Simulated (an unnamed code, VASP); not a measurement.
**Be (Beryllium): VASP beside the unnamed code**

Wanted: the spread between two codes on one cell, functional and k mesh. The structure shown is the end of the unnamed-code relaxation below.

Calculated with the unnamed code; plane waves, with VASP 6.6.1 beside it; LDA.

## Step 1: Set-up

The structure is hexagonal, space group P6_3/mmc (No. 194). Conventional cell: a = 2.295 Å, b = 2.295 Å, c = 3.501 Å, α = 90.00°, β = 90.00°, γ = 120.00°. Nearest to Be lie 12 Be at 2.20 to 2.29 Å.

## Step 2: unnamed code: relaxation, LDA

The unnamed code runs on its PAW soft_1 files.

This run makes the geometry at which the two programs are then compared.

File input.yaml:

```yaml
crystal:
  lattice:
    - [2.2946596877, 0.0, 0.0]
    - [-1.1473298438, 1.9872335826, 0.0]
    - [0.0, 0.0, 3.5050567705]
  atoms:
    - { symbol: Be, position: [0.3333333333, 0.6666666667, 0.25] }
    - { symbol: Be, position: [0.6666666667, 0.3333333333, 0.75] }
kpoints:
  mp_grid: { grid: [24, 24, 12] }
hamiltonian:
  xc: lda
  pseudopotentials: { kind: paw, paw: { folder: soft_1 }, xc_functional: pbe }
scf:
  occupations: { method: methfessel_paxton, width: 0.2 }
output:
  forces: true
  stress: true
  eigenvalues: true
relax:
  adjacent_minimum: "off"
  f_tol: 0.001
  max_steps: 60
  cell: { stress_tol: 0.01, fix: [a, b, gamma] }
```

The run is started by

```sh
> dft run input.yaml --threads 4 --pin off --max-ram 10240MiB --backend cpu --events-out ev --progress --plain --runs-dir out
```

Numbers of over 12 decimals in the logs are rounded to 6 here.

The program printed:

```text
Engine: dft, aarch64-unknown-linux-gnu
Pseudopotentials: kind: paw
Pseudopotential: Be, paw, valence charge 2, recommended cutoff 420 eV (normal), soft_1/Be.paw
Functional definition: SPW92
  exchange = slater_x
  correlation = pw_c
Crystal: 2 atoms, lattice volume = 15.983 Å³
Basis set: ecut = 420 eV, 299 PW (Γ)
Bands: 6, of which v1, the nominal top of the filled ones, is band 2 counted from 1 (1 counted from 0)
Symmetry: 24 space group operations
Space group: P63/mmc (ITA 194), of the structure as read, at distance tolerance 2.5e-5 Å
k-points: 427 of 6912
Non-local potential: Be, projectors of the file, l = 0: 2, l = 1: 2, l = 2: 1
PAW form: soft (Blöchl's): semilocal exchange-correlation on the pseudo side does not see the compensation charge
PAW frozen core: Be, regenerated for the run's functional, and the local potential with it (the file was generated under x = pbe(κ = 0.804, μ = 0.219515), c = pbe(β = 0.066725))
PAW one-centre angular grid: Be, 110 points (default); XC on 64 Gauss nodes
Initial density: superposition of atomic densities (chi_scale 0.1, normalization cell)
Initial wavefunctions: pseudopotential atomic-orbital guess
Functional: x = slater, c = lda
SCF iter   1: F=—  HF=-176.442033 eV  |F-HF|=—  |Δ(HF+E_count)|=         —  Δρ=1.57e-2  dr2=3.03e-2  ethr=3.10e-3  ⟨swp⟩=4.7  Hψ=21073  notcnv=0
preconditioner: auto → none  [metal: Δε(μ)=0.022 eV  Ē_g=12.632 eV  σ=0.200 eV  W_gap=0.09  n_scr=2 (ndim 8)  ℏωp=18.6 eV  f_vac=0.000  D(μ)=0.17/eV (n_scr^D=0)  sad-step TF]
SCF iter   2: F=—  HF=-176.441043 eV  |F-HF|=—  |Δ(HF+E_count)|=   9.89e-4  S|Δr|=    0.00e0  Δρ=9.63e-3  dr2=1.18e-2  ethr=7.57e-4  ⟨swp⟩=1.0  Hψ=5978  notcnv=0
SCF iter   3: F=—  HF=-176.439479 eV  |F-HF|=—  |Δ(HF+E_count)|=   1.56e-3  S|Δr|=    0.00e0  Δρ=4.81e-4  dr2=3.16e-5  ethr=2.95e-4  ⟨swp⟩=1.0  Hψ=2562  notcnv=0
SCF iter   4: F=—  HF=-176.439471 eV  |F-HF|=—  |Δ(HF+E_count)|=   8.79e-6  S|Δr|=    0.00e0  Δρ=2.27e-5  dr2=6.00e-8  ethr=2.50e-9  ⟨swp⟩=3.7  Hψ=11934  notcnv=0
SCF iter   5: F=-176.439470 eV  HF=-176.439470 eV  |F-HF|=7.83e-11  |Δ(HF+E_count)|=   6.88e-9  S|Δr|=    0.00e0  Δρ=2.19e-6  dr2=3.61e-10  ethr=1.50e-9  ⟨swp⟩=2.0  Hψ=7262  notcnv=0
SCF 1 converged in 5 iterations: F = -176.439470 eV  dr2 = 3.61e-10
  greatest PAW one-centre occupation: 0.353 electrons in one spin orbital (limit 2), on the Be atom at site 1 (counted from 0), in its partial waves of l = 0
relax step   1: F+E_penalty+E_count = -176.43947049 eV  Δ(F+E_penalty+E_count) = +0.000e0 eV  max|allowed force component| = 1.110e-16 eV/Å  Δτ_max = 0.0000 Å  P = -6.385 GPa  Ω = 15.983 Å³  fix = [a, b, gamma]  reactions: a -9.368, b -9.368 GPa  (5 SCF iters, dr2 threshold 1.00e-7 eV, accepted)
[...]
relax step   2: F+E_penalty+E_count = -176.43949381 eV  Δ(F+E_penalty+E_count) = -2.331e-5 eV  max|allowed force component| = 2.591e-16 eV/Å  Δτ_max = 0.0000 Å  P = -6.278 GPa  Ω = 15.970 Å³  energy of the carried Pulay correction = +9.090e-7 eV  fix = [a, b, gamma]  reactions: a -9.355, b -9.355 GPa  (2 SCF iters, dr2 threshold 2.00e-7 eV, accepted)
[...]
relax step   3: F+E_penalty+E_count = -176.43949630 eV  Δ(F+E_penalty+E_count) = -2.494e-6 eV  max|allowed force component| = 9.252e-17 eV/Å  Δτ_max = 0.0000 Å  P = -6.233 GPa  Ω = 15.964 Å³  energy of the carried Pulay correction = +1.290e-6 eV  fix = [a, b, gamma]  reactions: a -9.351, b -9.351 GPa  (3 SCF iters, dr2 threshold 3.81e-8 eV, accepted)
[...]
relax step   4: F+E_penalty+E_count = -176.43949487 eV  Δ(F+E_penalty+E_count) = +1.432e-6 eV  max|allowed force component| = 9.252e-17 eV/Å  Δτ_max = 0.0000 Å  P = -6.234 GPa  Ω = 15.964 Å³  fix = [a, b, gamma]  reactions: a -9.351, b -9.351 GPa  stress off target by 8.35e-4 GPa on what of the cell is left free  SCF on the basis re-selected at this cell (its energy is not comparable with the rows above)  (3 SCF iters)
basis re-selected at this cell: Δ(F+E_penalty+E_count) = +1.432e-6 eV, ΔP = -0.000 GPa vs the last step (what re-selecting the basis moved, of the pressure what is left beyond the Pulay correction that the steps carried, after the strain that the cell walked since its last selection, with what the two solves' SCF thresholds leave and, on support functions, any second-order correction that the steps lacked; it is no m [...]
SCF converged after 3 iterations
Stability not checked: this state was not tested for a lower state beside it, because cold or Methfessel-Paxton smearing, or corrected tetrahedra, fill the levels in a way that the test cannot read (fill_not_monotonic; see scf.lower_state_search)
Free energy (F): -176.439495 eV
Harris-Foulkes:  -176.439495 eV  (|F-HF|=5.68e-14)
Internal energy: -176.439780 eV  (E = F + TS)
E sigma→0 (E₀):  -176.439566 eV
Entropy (-TS):   0.000285 eV (0.143 meV/atom)
Fermi energy:    7.705779 eV
--- Per-component energies (eV) ---
  E_band       = 11.420552
  E_kinetic    = 42.832089
  E_local      = 5.465976  (includes V_loc(G=0)·N_el)
  E_nonlocal   = 7.917078
  E_hartree    = 0.083900
  E_xc         = -40.506347
  E_vxc        = -41.636530  (∫ρ·V_xc dr)
  E_paw        = -109.106151  (= ΣΔE_a)
  E_vpaw       = -3.325861  (= ΣTr[D̂ρ^β])
  E_aug_tail   = -0.000001  (compensation charges beyond the density's cutoff)
  E_ewald      = -83.186898
  E_core_change = 0.060574  (= ΣΔE_core)
  E_smearing   = 0.000285  (= −TS)
  E_closure    = 0.000000  (closes the sum)
  Σ components = -176.439495   (vs F -176.439495, Δ=0.00e0)
--- Forces (eV/Å), atoms counted from 1 ---
  atom   1  Be    -0.00000000    -0.00000000     0.00000000
  atom   2  Be     0.00000000     0.00000000     0.00000000
  max |Σ_I F_I| component: 3.70e-17 eV/Å
--- Stress (GPa, compression-positive) ---
       -9.350705       0.000000       0.000000
        0.000000      -9.350705       0.000000
        0.000000       0.000000       0.000835
  P = ⅓ Tr σ = -6.2335 GPa (-62.335 kbar)
--- Band table (eV; the first three rows and the last of 427) ---
  k-point 0: bands = ["-3.3114", "3.7338", "9.5708", "22.8206", "22.8206", "25.8095"]
  k-point 1: bands = ["-3.2499", "3.3699", "10.0795", "22.8782", "22.8782", "25.7905"]
  k-point 2: bands = ["-3.0654", "2.5302", "11.3515", "23.0484", "23.0484", "25.7227"]
  k-point 426: bands = ["6.5460", "6.5460", "8.1711", "8.1711", "13.9718", "13.9718"]
--- Relaxed structure (3 steps of the walk, 3 accepted, 1 SCFs on fresh bases) ---
  F+E_penalty+E_count = -176.43949487 eV   max|allowed force component| = 9.252e-17 eV/Å   (the final SCF, on the basis selected at the relaxed cell)
  cell:  # Å, volume = 15.9643 Å³
    - [2.294660, -2.8867545543032993e-11, 0.0]
    - [-1.147330, 1.987234, 0.0]
    - [0.0, 0.0, 3.500925]
  atoms:
    - { symbol: Be, position: [0.333333, 0.666667, 0.25] }
    - { symbol: Be, position: [0.666667, 0.333333, 0.750000] }
```

Wall time 2.8 s (4 threads of Arm Neoverse V2, shared host); peak memory 0.34 GiB.

The column dr2 measures how far the density is from self-consistency, as an energy; F and HF (Harris–Foulkes) agree once it is small.

## Step 3: VASP: single point, LDA, pair 1

The same cell, functional (in two slightly different forms), mesh and smearing now go to VASP, with its own data sets.

Lines of VASP's logs that name or quote its potential files are left out.

File INCAR:

```
SYSTEM = Be
PREC = Accurate
ENCUT = 600
EDIFF = 1E-06
NELM = 120
ISMEAR = 1
SIGMA = 0.2
LREAL = .FALSE.
ALGO = Normal
GGA = PW92
NBANDS = 8
LORBIT = 11
LWAVE = .FALSE.
LCHARG = .FALSE.
ISIF = 2
LASPH = .TRUE.
GGA_COMPAT = .FALSE.
KPAR = 2
```

File POSCAR:

```
Be
1.0
    2.2946596877      0.0000000000      0.0000000000
   -1.1473298438      1.9872335826      0.0000000000
    0.0000000000      0.0000000000      3.5009248340
Be
2
Direct
    0.3333333334      0.6666666668      0.2500000000
    0.6666666668      0.3333333334      0.7500000000
```

File KPOINTS:

```
Automatic mesh
0
Gamma
24 24 12
0 0 0
```

Potentials, in the order of the species: Be (LDA family, release 64).

The run is started by

```sh
> mpirun -np 2 vasp_std
```

The program printed:

```text
[banner, memory and clock lines left out]
running    2 mpi-ranks, on    1 nodes
 distrk:  each k-point on    1 cores,    2 groups
 distr:  one band on    1 cores,    1 groups

 POSCAR found type information on POSCAR Be
 POSCAR found :  1 types and       2 ions
|                                                                             |
|               ----> ADVICE to this user running VASP <----                  |
|                                                                             |
|     You enforced a specific xc type in the INCAR file but a different       |
|     [... a line on the potential file left out ...]
|     I HOPE YOU KNOW WHAT YOU ARE DOING!                                     |
|                                                                             |

 LDA part: xc-table for (Slater(with rela. corr.)+PW92), standard interpolation
 POSCAR, INCAR and KPOINTS ok, starting setup
 FFT: planning ... GRIDC
 FFT: planning ... GRID_SOFT
 FFT: planning ... GRID
 WAVECAR not read
 entering main loop
       N       E                     dE             d eps       ncg     rms          rms(c)
DAV:   1    -0.431008746137E+01   -0.43101E+01   -0.19853E+03  6936   0.462E+02
DAV:   2    -0.841842703756E+01   -0.41083E+01   -0.40361E+01 10528   0.451E+01
DAV:   3    -0.843445726365E+01   -0.16030E-01   -0.16016E-01  7344   0.284E+00
DAV:   4    -0.843446241833E+01   -0.51547E-05   -0.51550E-05 10112   0.546E-02
DAV:   5    -0.843446241880E+01   -0.46705E-09   -0.22809E-09  7224   0.221E-04    0.123E+00
DAV:   6    -0.840069865773E+01    0.33764E-01   -0.27162E-03  9136   0.341E-01    0.745E-01
DAV:   7    -0.838486767563E+01    0.15831E-01   -0.47111E-03  9688   0.435E-01    0.186E-02
DAV:   8    -0.838486085272E+01    0.68229E-05   -0.91128E-06  7184   0.299E-02    0.508E-03
DAV:   9    -0.838485991268E+01    0.94003E-06   -0.54047E-07  8096   0.626E-03
   1 F= -.83848599E+01 E0= -.83849547E+01  d E =0.284276E-03
```

From OUTCAR (step 3):

```text
ion  position               nearest neighbor table
   1  0.333  0.667  0.250-   2 2.20   2 2.20   2 2.20   2 2.20   2 2.20   2 2.20
   2  0.667  0.333  0.750-   1 2.20   1 2.20   1 2.20   1 2.20   1 2.20   1 2.20

  LATTYP: Found a hexagonal cell.
 ALAT       =     2.2946596877
 C/A-ratio  =     1.5256836788

 Subroutine GETGRP returns: Found 24 space group operations
 (whereof 12 operations were pure point group operations)

The static configuration has the point symmetry D_3d.
 The point group associated with its full space group is D_6h.

 Found    427 irreducible k-points:

   k-points           NKPTS =    427   k-points in BZ     NKDIM =    427   number of bands    NBANDS=      8

   dimension x,y,z NGX =    18 NGY =   18 NGZ =   28
   dimension x,y,z NGXF=    36 NGYF=   36 NGZF=   56

   ENCUT  =  600.0 eV  44.10 Ry    6.64 a.u.   4.58  4.58  6.99*2*pi/ulx,y,z

   NELECT =       4.0000    total number of electrons

 k-points in reciprocal lattice and weights: Automatic mesh
   0.00000000  0.00000000  0.00000000       0.000
   0.04166667 -0.00000000  0.00000000       0.001
   0.08333333 -0.00000000  0.00000000       0.001
   0.12500000 -0.00000000  0.00000000       0.001
   0.16666667 -0.00000000  0.00000000       0.001
   0.20833333 -0.00000000  0.00000000       0.001
   0.25000000 -0.00000000  0.00000000       0.001
   0.29166667  0.00000000  0.00000000       0.001
   0.33333333  0.00000000  0.00000000       0.001
[...]
0.33333333  0.29166667  0.50000000       0.002
   0.33333333  0.33333333  0.50000000       0.000

 average (electrostatic) potential at core
       1 -30.3120       2 -30.3120

 E-fermi :   6.5689

 k-point     1 :       0.0000    0.0000    0.0000
  band No.  band energies     occupation
      1      -4.4468      2.00000
      2       2.5965      2.00000
      3       8.4387     -0.00000
      4      21.6885      0.00000
      5      21.6885      0.00000
      6      24.6766      0.00000
      7      24.6766      0.00000
    ...

 k-point     2 :       0.0417   -0.0000    0.0000
  band No.  band energies     occupation
      1      -4.3989      2.00000
      2       2.6598      2.00000
      3       8.4484     -0.00000
      4      21.3025      0.00000
      5      21.3789      0.00000
      6      24.6990      0.00000
      7      24.8651      0.00000
    ...

 k-point     3 :       0.0833   -0.0000    0.0000
  band No.  band energies     occupation
      1      -4.2551      2.00000
      2       2.8496      2.00000
      3       8.4750     -0.00000
      4      20.2802      0.00000
      5      20.6688      0.00000
      6      24.7342      0.00000
      7      25.1916      0.00000
    ...

  Total       -0.8980609     -0.8980609      0.0345154     -0.0000000      0.0000000      0.0000000
  in kB      -90.1293781    -90.1293781      3.4639631     -0.0000000      0.0000000      0.0000000
  external PRESSURE =     -58.9315977 kB  Pullay stress =       0.0000000 kB

  energy-cutoff  :      600.00
  volume of cell :       15.96
      direct lattice vectors                 reciprocal lattice vectors
     2.294659688  0.000000000  0.000000000     0.435794469  0.251606054  0.000000000
    -1.147329844  1.987233583  0.000000000     0.000000000  0.503212108  0.000000000
     0.000000000  0.000000000  3.500924834     0.000000000  0.000000000  0.285638809

 POSITION                                       TOTAL-FORCE (eV/Angst)
 -----------------------------------------------------------------------------------
      0.00000      1.32482      0.87523         0.000000     -0.000000      0.000000
      1.14733      0.66241      2.62569        -0.000000      0.000000      0.000000
 -----------------------------------------------------------------------------------
    total drift:                               -0.000000     -0.000000     -0.000000

  FREE ENERGIE OF THE ION-ELECTRON SYSTEM (eV)
  ---------------------------------------------------
  free  energy   TOTEN  =        -8.3848599127 eV

  energy  without entropy=       -8.3851441887  energy(sigma->0) =       -8.38495467

 total charge
# of ion       s       p       d       tot
------------------------------------------
    1        0.401   0.763   0.000   1.164
    2        0.401   0.763   0.000   1.164
--------------------------------------------------
tot          0.803   1.525   0.000   2.328

[... 3 further parts left out ...]
```

The run ends at a pressure of -5.89 GPa.

## Step 4: Differences

Known differences besides the potentials themselves: the cutoff is 420 eV in the unnamed code and 600 eV in VASP; VASP's log shows a relativistic correction to its local exchange, the unnamed code's none; the unnamed code's pressure holds a Pulay correction, VASP's none. Total energies have different zeros and are not compared.

The two programs side by side:

```
      quantity  unnamed  VASP  difference
pressure (GPa)   -6.23  -5.89       -0.34
```

## Step 5: unnamed code: relaxation, LDA

This run makes the geometry at which the two programs are then compared. The cell compared in this pair holds 16.25 Å³, against 15.96 Å³ for the pair before.

The structure compared here is the end of the unnamed-code relaxation.

Edit input.yaml of step 2 so:

```diff
@@ -2,5 +2,5 @@
   lattice:
-    - [2.2946596877, 0.0, 0.0]
-    - [-1.1473298438, 1.9872335826, 0.0]
-    - [0.0, 0.0, 3.5050567705]
+    - [2.3169379371, 0.0, 0.0]
+    - [-1.1584689685, 2.0065271125, 0.0]
+    - [0.0, 0.0, 3.500924834]
   atoms:
```

The run is started by

```sh
> dft run input.yaml --threads 4 --pin off --max-ram 10240MiB --backend cpu --events-out ev --progress --plain --runs-dir out
```

The program printed:

```text
[...]
Crystal: 2 atoms, lattice volume = 16.276 Å³
Basis set: ecut = 420 eV, 311 PW (Γ)
Bands: 6, of which v1, the nominal top of the filled ones, is band 2 counted from 1 (1 counted from 0)
Symmetry: 24 space group operations
[...]
k-points: 427 of 6912
[...]
P = ⅓ Tr σ = -7.9151 GPa (-79.151 kbar)
--- Band table (eV; the first three rows and the last of 427) ---
[...]
--- Relaxed structure (3 steps of the walk, 3 accepted, 1 SCFs on fresh bases) ---
[...]
cell:  # Å, volume = 16.2520 Å³
    - [2.316938, -2.8867511162808287e-11, 0.0]
    - [-1.158469, 2.006527, 0.0]
    - [0.0, 0.0, 3.495810]
  atoms:
    - { symbol: Be, position: [0.333333, 0.666667, 0.250000] }
    - { symbol: Be, position: [0.666667, 0.333333, 0.75] }
[key lines of the parts left out:]
SCF converged after 3 iterations
Free energy (F): -176.418832 eV
Fermi energy:    7.524254 eV
```

The job ended after 2.9 s (4 threads of Arm Neoverse V2, shared host; peak memory 0.34 GiB).

## Step 6: VASP: single point, LDA, pair 2

The same cell, functional (in two slightly different forms), mesh and smearing now go to VASP, with its own data sets.

INCAR is that of step 3.

File POSCAR:

```
Be
1.0
    2.3169379371      0.0000000000      0.0000000000
   -1.1584689685      2.0065271125      0.0000000000
    0.0000000000      0.0000000000      3.4958096712
Be
2
Direct
    0.3333333334      0.6666666668      0.2500000000
    0.6666666668      0.3333333334      0.7500000000
```

KPOINTS is that of step 3.

The run is started by

```sh
> mpirun -np 2 vasp_std
```

The program printed:

```text
[banner, memory and clock lines left out]
running    2 mpi-ranks, on    1 nodes
[...]
[... a notice as in an earlier step ...]

 LDA part: xc-table for (Slater(with rela. corr.)+PW92), standard interpolation
 POSCAR, INCAR and KPOINTS ok, starting setup
[...]
entering main loop
       N       E                     dE             d eps       ncg     rms          rms(c)
DAV:   1    -0.437131806043E+01   -0.43713E+01   -0.19321E+03  6912   0.457E+02
DAV:   2    -0.839663736644E+01   -0.40253E+01   -0.39308E+01 10728   0.443E+01
DAV:   3    -0.841230142604E+01   -0.15664E-01   -0.15655E-01  7296   0.280E+00
DAV:   4    -0.841230656554E+01   -0.51395E-05   -0.51394E-05 10096   0.543E-02
DAV:   5    -0.841230656536E+01    0.18659E-09   -0.28269E-09  7304   0.231E-04    0.122E+00
DAV:   6    -0.838003424218E+01    0.32272E-01   -0.27172E-03  9144   0.330E-01    0.738E-01
DAV:   7    -0.836479692418E+01    0.15237E-01   -0.47936E-03  9792   0.424E-01    0.181E-02
DAV:   8    -0.836479053292E+01    0.63913E-05   -0.96174E-06  7152   0.307E-02    0.505E-03
DAV:   9    -0.836478961872E+01    0.91420E-06   -0.53856E-07  8144   0.623E-03
   1 F= -.83647896E+01 E0= -.83649483E+01  d E =0.475956E-03
```

(Part 1 of 2 ends here.)

[Lines on the potential files, build, host, timing and source positions are cut from VASP's logs without a mark.]

[Logs are printed without paths, hosts, clocks, repeated set-up lines and the standing remarks that a program may print on its own settings, such as how far it seeks lower states.]

[Hosts, paths, dates, database ids (printed as entryN), source tags and the programs' standing remarks are cut or masked in the printed files.]

[VASP runs that did not converge can be left out without a line of their own.]
